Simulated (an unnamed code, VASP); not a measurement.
# AlP: VASP beside the unnamed code, part 2 of 2

Wanted: the spread between two codes on one cell, functional and k mesh.

VASP 6.6.1 and the unnamed code.

So far. Step 2 (VASP: band structure, HSE06): The k-mesh is coarse for exact exchange; levels may shift by about 0.1 eV on a finer one. The PAW data sets were made with PBE, which is usual practice but a small mismatch for other functionals.

**4. Differences**

Known differences besides the PAW data sets themselves: exact exchange at q = 0 is treated differently, which shows on coarse meshes; VASP keeps PBE cores, the unnamed code makes them for the functional; the cutoff is 420 eV in the unnamed code and 350 eV in VASP; VASP takes a coarser grid for exact exchange (PRECFOCK = Fast). Total energies have different zeros and are not compared.

Both answers:

| quantity | unnamed code | VASP | difference |
| --- | --- | --- | --- |
| gap over the path points (eV) | 2.299 | 2.301 | -0.002 |

Levels at points of the path, from each program's valence-band top (eV; 3 filled, then empty):

```csv
k (reciprocal lattice),unnamed code,VASP
0.000 0.000 0.000,0.00 0.00 0.00 4.21 5.52 5.52,0.00 0.00 0.00 4.19 5.50 5.50
0.500 0.000 0.500,-5.82 -2.30 -2.30 2.30 3.27 12.42,-5.84 -2.31 -2.31 2.30 3.25 12.44
0.500 0.222 0.722,-5.40 -3.40 -3.00 4.99 6.41 7.64,-5.43 -3.41 -3.01 5.01 6.41 7.65
0.403 0.347 0.750,-5.49 -3.68 -2.02 3.42 6.08 9.16,-5.52 -3.69 -2.03 3.42 6.08 9.18
0.125 0.125 0.250,-2.34 -1.07 -0.16 5.22 5.62 5.99,-2.35 -1.07 -0.16 5.20 5.62 5.98
0.278 0.278 0.278,-3.89 -0.55 -0.55 4.11 6.12 6.12,-3.91 -0.55 -0.55 4.09 6.12 6.12
0.556 0.389 0.556,-5.80 -2.29 -1.21 4.26 5.98 6.80,-5.82 -2.30 -1.21 4.25 5.98 6.81
0.583 0.250 0.667,-5.47 -3.65 -2.17 3.66 6.11 8.84,-5.50 -3.66 -2.18 3.66 6.11 8.85
0.500 0.306 0.694,-5.39 -3.55 -2.50 5.00 6.32 7.52,-5.42 -3.55 -2.51 5.01 6.31 7.52
0.486 0.486 0.528,-6.04 -0.96 -0.86 3.79 5.70 5.84,-6.06 -0.97 -0.87 3.77 5.71 5.84
```

Among the levels compared (up to four filled and three empty ones at each point), filled levels agree within 32 meV and empty ones within 24 meV.

**5. VASP: band structure, PBE0**

Levels along a path test the potential and the projectors away from the mesh points.

INCAR

```
SYSTEM = AlP
PREC = Accurate
ENCUT = 350
EDIFF = 1E-06
NELM = 100
ISMEAR = 0
SIGMA = 0.03
LREAL = .FALSE.
ALGO = Normal
LHFCALC = .TRUE.
AEXX = 0.25
GGA = PE
LASPH = .TRUE.
NBANDS = 10
PRECFOCK = Fast
HFRCUT = -1
LORBIT = 11
LWAVE = .FALSE.
LCHARG = .FALSE.
KPAR = 8
```

POSCAR

```
AlP
1.0
    0.0000000000      2.7364837130      2.7364837130
    2.7364837130      0.0000000000      2.7364837130
    2.7364837130      2.7364837130      0.0000000000
P Al
1 1
Direct
    0.2500000000      0.2500000000      0.2500000000
    0.0000000000      0.0000000000      0.0000000000
```

KPOINTS

```
Automatic mesh
0
Gamma
5 5 5
0 0 0
```

KPOINTS_OPT

```
Line mode
10
Line-mode
Reciprocal
  0.00000000   0.00000000   0.00000000 GAMMA
  0.50000000   0.00000000   0.50000000 X

  0.50000000   0.00000000   0.50000000 X
  0.50000000   0.25000000   0.75000000 W

  0.50000000   0.25000000   0.75000000 W
  0.37500000   0.37500000   0.75000000 K

  0.37500000   0.37500000   0.75000000 K
  0.00000000   0.00000000   0.00000000 GAMMA

  0.00000000   0.00000000   0.00000000 GAMMA
  0.50000000   0.50000000   0.50000000 L

  0.50000000   0.50000000   0.50000000 L
  0.62500000   0.25000000   0.62500000 U

  0.62500000   0.25000000   0.62500000 U
  0.50000000   0.25000000   0.75000000 W

  0.50000000   0.25000000   0.75000000 W
  0.50000000   0.50000000   0.50000000 L

  0.50000000   0.50000000   0.50000000 L
  0.37500000   0.37500000   0.75000000 K

  0.62500000   0.25000000   0.62500000 U
  0.50000000   0.00000000   0.50000000 X
```

PAW data sets: P and Al (PBE family, release 64).

Command:

```bash
$ mpirun -np 8 vasp_std
```

Numbers of over 12 decimals in the logs are rounded to 6 here.

The program printed:

```text
[banner, memory and clock lines left out]
running    8 mpi-ranks, on    1 nodes
[...]
[... a notice as in an earlier step ...]

 LDA part: xc-table for (Slater+PW92), standard interpolation
 found WAVECAR, reading the header
 POSCAR, INCAR and KPOINTS ok, starting setup
[...]
HFRCUT set to (new)   10.694078
 reading WAVECAR
 the WAVECAR file was read successfully
 initial charge from wavefunction
 entering main loop
       N       E                     dE             d eps       ncg     rms          rms(c)
DAV:   1    -0.128713375309E+02   -0.12871E+02   -0.10960E+00   256   0.596E+00    0.963E+00
DAV:   2    -0.128801592120E+02   -0.88217E-02   -0.17913E-02   230   0.813E-01    0.663E+00
DAV:   3    -0.128786211963E+02    0.15380E-02   -0.10914E-03   228   0.211E-01    0.400E+00
DAV:   4    -0.128780297363E+02    0.59146E-03   -0.32584E-04   216   0.976E-02    0.238E+00
[...]
DAV:   8    -0.128777374035E+02    0.77341E-05   -0.25843E-06   204   0.106E-02    0.279E-01
DAV:   9    -0.128777350000E+02    0.24034E-05   -0.91496E-07   126   0.651E-03    0.162E-01
DAV:  10    -0.128777343159E+02    0.68415E-06   -0.44475E-07   114   0.476E-03
   1 F= -.12877734E+02 E0= -.12877734E+02  d E =-.282065E-16
 Start KPOINTS_OPT (optional k-point list driver)
k-point batch [1-10\100]
       N       E                     dE             ncg
DAV:   1     0.191290461419E+03   -0.10641E+04      200
DAV:   2    -0.355013406025E+02   -0.22679E+03      238
DAV:   3    -0.511056313714E+02   -0.15604E+02      270
DAV:   4    -0.512730599593E+02   -0.16743E+00      264
DAV:   5    -0.512749357669E+02   -0.18758E-02      250
DAV:   6    -0.512749588108E+02   -0.23044E-04      258
DAV:   7    -0.512749596429E+02   -0.83211E-06      258
[...]
k-point batch [91-100\100]
       N       E                     dE             ncg
DAV:   1     0.297151034248E+02   -0.25423E+04      216
DAV:   2    -0.122443621346E+03   -0.15216E+03      260
DAV:   3    -0.128476034710E+03   -0.60324E+01      282
DAV:   4    -0.128552149124E+03   -0.76114E-01      306
DAV:   5    -0.128552769980E+03   -0.62086E-03      306
DAV:   6    -0.128552773141E+03   -0.31611E-05      296
DAV:   7    -0.128552773163E+03   -0.21673E-07      272
```

OUTCAR, selected parts (step 5):

```text
 POSITION                                       TOTAL-FORCE (eV/Angst)
 -----------------------------------------------------------------------------------
      1.36824      1.36824      1.36824         0.000000     -0.000000      0.000000
      0.00000      0.00000      0.00000        -0.000000      0.000000     -0.000000
 -----------------------------------------------------------------------------------
    total drift:                               -0.000002     -0.000002     -0.000002

  FREE ENERGIE OF THE ION-ELECTRON SYSTEM (eV)
  ---------------------------------------------------
  free  energy   TOTEN  =       -12.8777343159 eV

  energy  without entropy=      -12.8777343159  energy(sigma->0) =      -12.87773432

[... 2 parts as in an earlier step ...]

[... 1 further part left out ...]
[key lines of the parts left out:]
E-fermi :   3.8421
```

The k-mesh is coarse for unscreened exact exchange, which converges slowly with it.

**6. The unnamed code: band structure, PBE0**

The same cell, functional, mesh and smearing now go to the unnamed code, which takes its cutoff from its data sets.

input.yaml

```yaml
crystal:
  lattice:
    - [0.0, 2.736483713, 2.736483713]
    - [2.736483713, 0.0, 2.736483713]
    - [2.736483713, 2.736483713, 0.0]
  atoms:
    - { symbol: P, position: [0.25, 0.25, 0.25] }
    - { symbol: Al, position: [0.0, 0.0, 0.0] }
hamiltonian:
  xc: pbe0
  pseudopotentials: { kind: paw }
kpoints:
  mp_grid: { grid: [5, 5, 5] }
  band_path:
    path:
      - [0.0, 0.0, 0.0]
      - [0.5, 0.0, 0.5]
      - [0.5, 0.22222, 0.72222]
      - [0.40278, 0.34722, 0.75]
      - [0.125, 0.125, 0.25]
      - [0.27778, 0.27778, 0.27778]
      - [0.55556, 0.38889, 0.55556]
      - [0.58333, 0.25, 0.66667]
      - [0.5, 0.30556, 0.69444]
      - [0.48611, 0.48611, 0.52778]
      - [0.625, 0.25, 0.625]
      - [0.5, 0.0, 0.5]
    npoints: 1
scf:
  occupations: { method: gaussian, width: 0.03 }
  n_extra_bands: 7
output:
  forces: true
  stress: true
  eigenvalues: true
```

Command:

```bash
$ dft run input.yaml --threads 4 --pin off --max-ram 9216MiB --backend cpu --events-out ev --progress --plain --runs-dir out
```

The program printed:

```text
[...]
Crystal: 2 atoms, lattice volume = 40.983 Å³
Basis set: ecut = 420 eV, 821 PW (Γ), exchange–correlation on 54×54×54 points (8 copies of the dense FFT grid, shifted against one another)
Bands: 11, of which v1, the nominal top of the filled ones, is band 4 counted from 1 (3 counted from 0)
Symmetry: 24 space group operations
[...]
k-points: 10 of 125 (time reversal used)
[...]
P = ⅓ Tr σ = 0.1144 GPa (1.144 kbar)
--- Band table (eV; the first three rows and the last of 10) ---
  k-point 0: bands = [-8.6315, 4.1497, 4.1497, 4.1497, 9.0280, 10.3624, 10.3624, 10.3624, ... 3 higher]
  k-point 1: bands = [-8.1577, 1.5354, 3.8005, 3.8005, 9.2421, 10.9314, 10.9314, 12.0489, ... 3 higher]
  k-point 2: bands = [-7.0610, -1.4522, 3.3689, 3.3689, 8.5837, 10.7206, 10.7206, 14.1320, ... 3 higher]
  k-point 9: bands = [-6.2676, -1.1779, 0.7503, 1.7853, 9.6831, 10.9451, 11.5638, 14.6831, ... 3 higher]
[key lines of the parts left out:]
Free energy (F): -1295.772953 eV
Fermi energy:    5.766454 eV
```

Elapsed: 19 s, on 4 threads of Arm Neoverse V1, shared host; peak memory 0.62 GiB.

**7. Differences**

The two programs side by side:

| quantity | unnamed code | VASP | difference |
| --- | --- | --- | --- |
| gap over the path points (eV) | 2.969 | 2.983 | -0.014 |

Levels at points of the path, from each program's valence-band top (eV; 3 filled, then empty):

| k (reciprocal lattice) | unnamed code | VASP |
| --- | --- | --- |
| 0.000 0.000 0.000 | 0.00 0.00 0.00 4.88 6.21 6.21 | 0.00 0.00 0.00 4.87 6.21 6.21 |
| 0.500 0.000 0.500 | -5.88 -2.32 -2.32 2.97 3.95 13.15 | -5.90 -2.32 -2.32 2.98 3.95 13.18 |
| 0.500 0.222 0.722 | -5.46 -3.45 -3.05 5.69 7.12 8.36 | -5.48 -3.45 -3.05 5.71 7.13 8.38 |
| 0.403 0.347 0.750 | -5.55 -3.74 -2.05 4.10 6.79 9.89 | -5.57 -3.73 -2.05 4.11 6.80 9.91 |
| 0.125 0.125 0.250 | -2.38 -1.07 -0.15 5.90 6.32 6.69 | -2.38 -1.07 -0.14 5.89 6.32 6.68 |
| 0.278 0.278 0.278 | -3.95 -0.56 -0.56 4.78 6.82 6.82 | -3.95 -0.56 -0.56 4.77 6.83 6.83 |
| 0.556 0.389 0.556 | -5.87 -2.32 -1.22 4.94 6.68 7.51 | -5.89 -2.32 -1.22 4.95 6.69 7.53 |
| 0.583 0.250 0.667 | -5.54 -3.71 -2.19 4.34 6.82 9.56 | -5.56 -3.71 -2.20 4.35 6.83 9.58 |
| 0.500 0.306 0.694 | -5.45 -3.60 -2.53 5.70 7.02 8.23 | -5.47 -3.60 -2.53 5.72 7.02 8.25 |
| 0.486 0.486 0.528 | -6.11 -0.97 -0.86 4.47 6.40 6.54 | -6.12 -0.97 -0.87 4.46 6.42 6.55 |

Among the levels compared (up to four filled and three empty ones at each point), filled levels agree within 23 meV and empty ones within 26 meV.

**8. Summary of results**

* difference in gap over the path points (band structure, HSE06): -0.0025 eV
* difference in gap over the path points (band structure, PBE0): -0.014 eV

What this shows: The difference in gap over the path points is -0.014 eV (band structure, PBE0), within the 0.08 eV picked in this series as the mark of a large difference. How closely two codes agree says nothing of how well the functional describes the real material.

[Lines on the potential files, build, host, timing and source positions are cut from VASP's logs without a mark.]

[Logs are printed without paths, hosts, clocks, repeated set-up lines and the standing remarks that a program may print on its own settings, such as how far it seeks lower states.]

[Hosts, paths, dates, database ids (printed as entryN), source tags and the programs' standing remarks are cut or masked in the printed files.]
